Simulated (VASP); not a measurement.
The cell holds one Cu (fcc) (110) slab, with vacuum along c, ions free to move until forces fall under 0.03 eV/Å, no reconstruction beyond this cell, dipole correction on.

Consider the following.

```
CELL_PARAMETERS angstrom
      2.56786     0.00000     0.00000
      0.00000     3.63150     0.00000
      0.00000     0.00000    25.36079
ATOMIC_POSITIONS crystal
  Cu 0.00000 0.00000 0.32580
  Cu 0.50000 0.50000 0.37148
  Cu 0.00000 0.00000 0.42449
  Cu 0.50000 0.50000 0.47416
  Cu 0.00000 0.00000 0.52584
  Cu 0.50000 0.50000 0.57551
  Cu 0.00000 0.00000 0.62852
  Cu 0.50000 0.50000 0.67420
```

Method: PBE GGA, VASP's PBE PAW potentials (set 64) (plane waves; VASP). Run with 400 eV cut-off, 11×8×1 Γ-centred mesh, first-order Methfessel-Paxton smearing of 0.10 eV, potentials Cu.

Slab and bulk use different k-meshes, so the surface energy is good to a few per cent at best.

Q: Predict its surface energy, work function, band gap (on the k-mesh).

A: 
```
Item                                                        Result
------------------------  ----------------------------------------
surface energy                                          1.51 J/m^2
work function                                              4.41 eV
band gap (on the k-mesh)  none (metal, semimetal or under 0.01 eV)
```

Measured: work function 4.56 eV (computed value off by -0.15 eV), as given by Abhirup Patra et al., Proceedings of the National Academy of Sciences (2017), arXiv:1702.08515.

The cell is a thin slab with vacuum, built from Cu (fcc): (110) face.
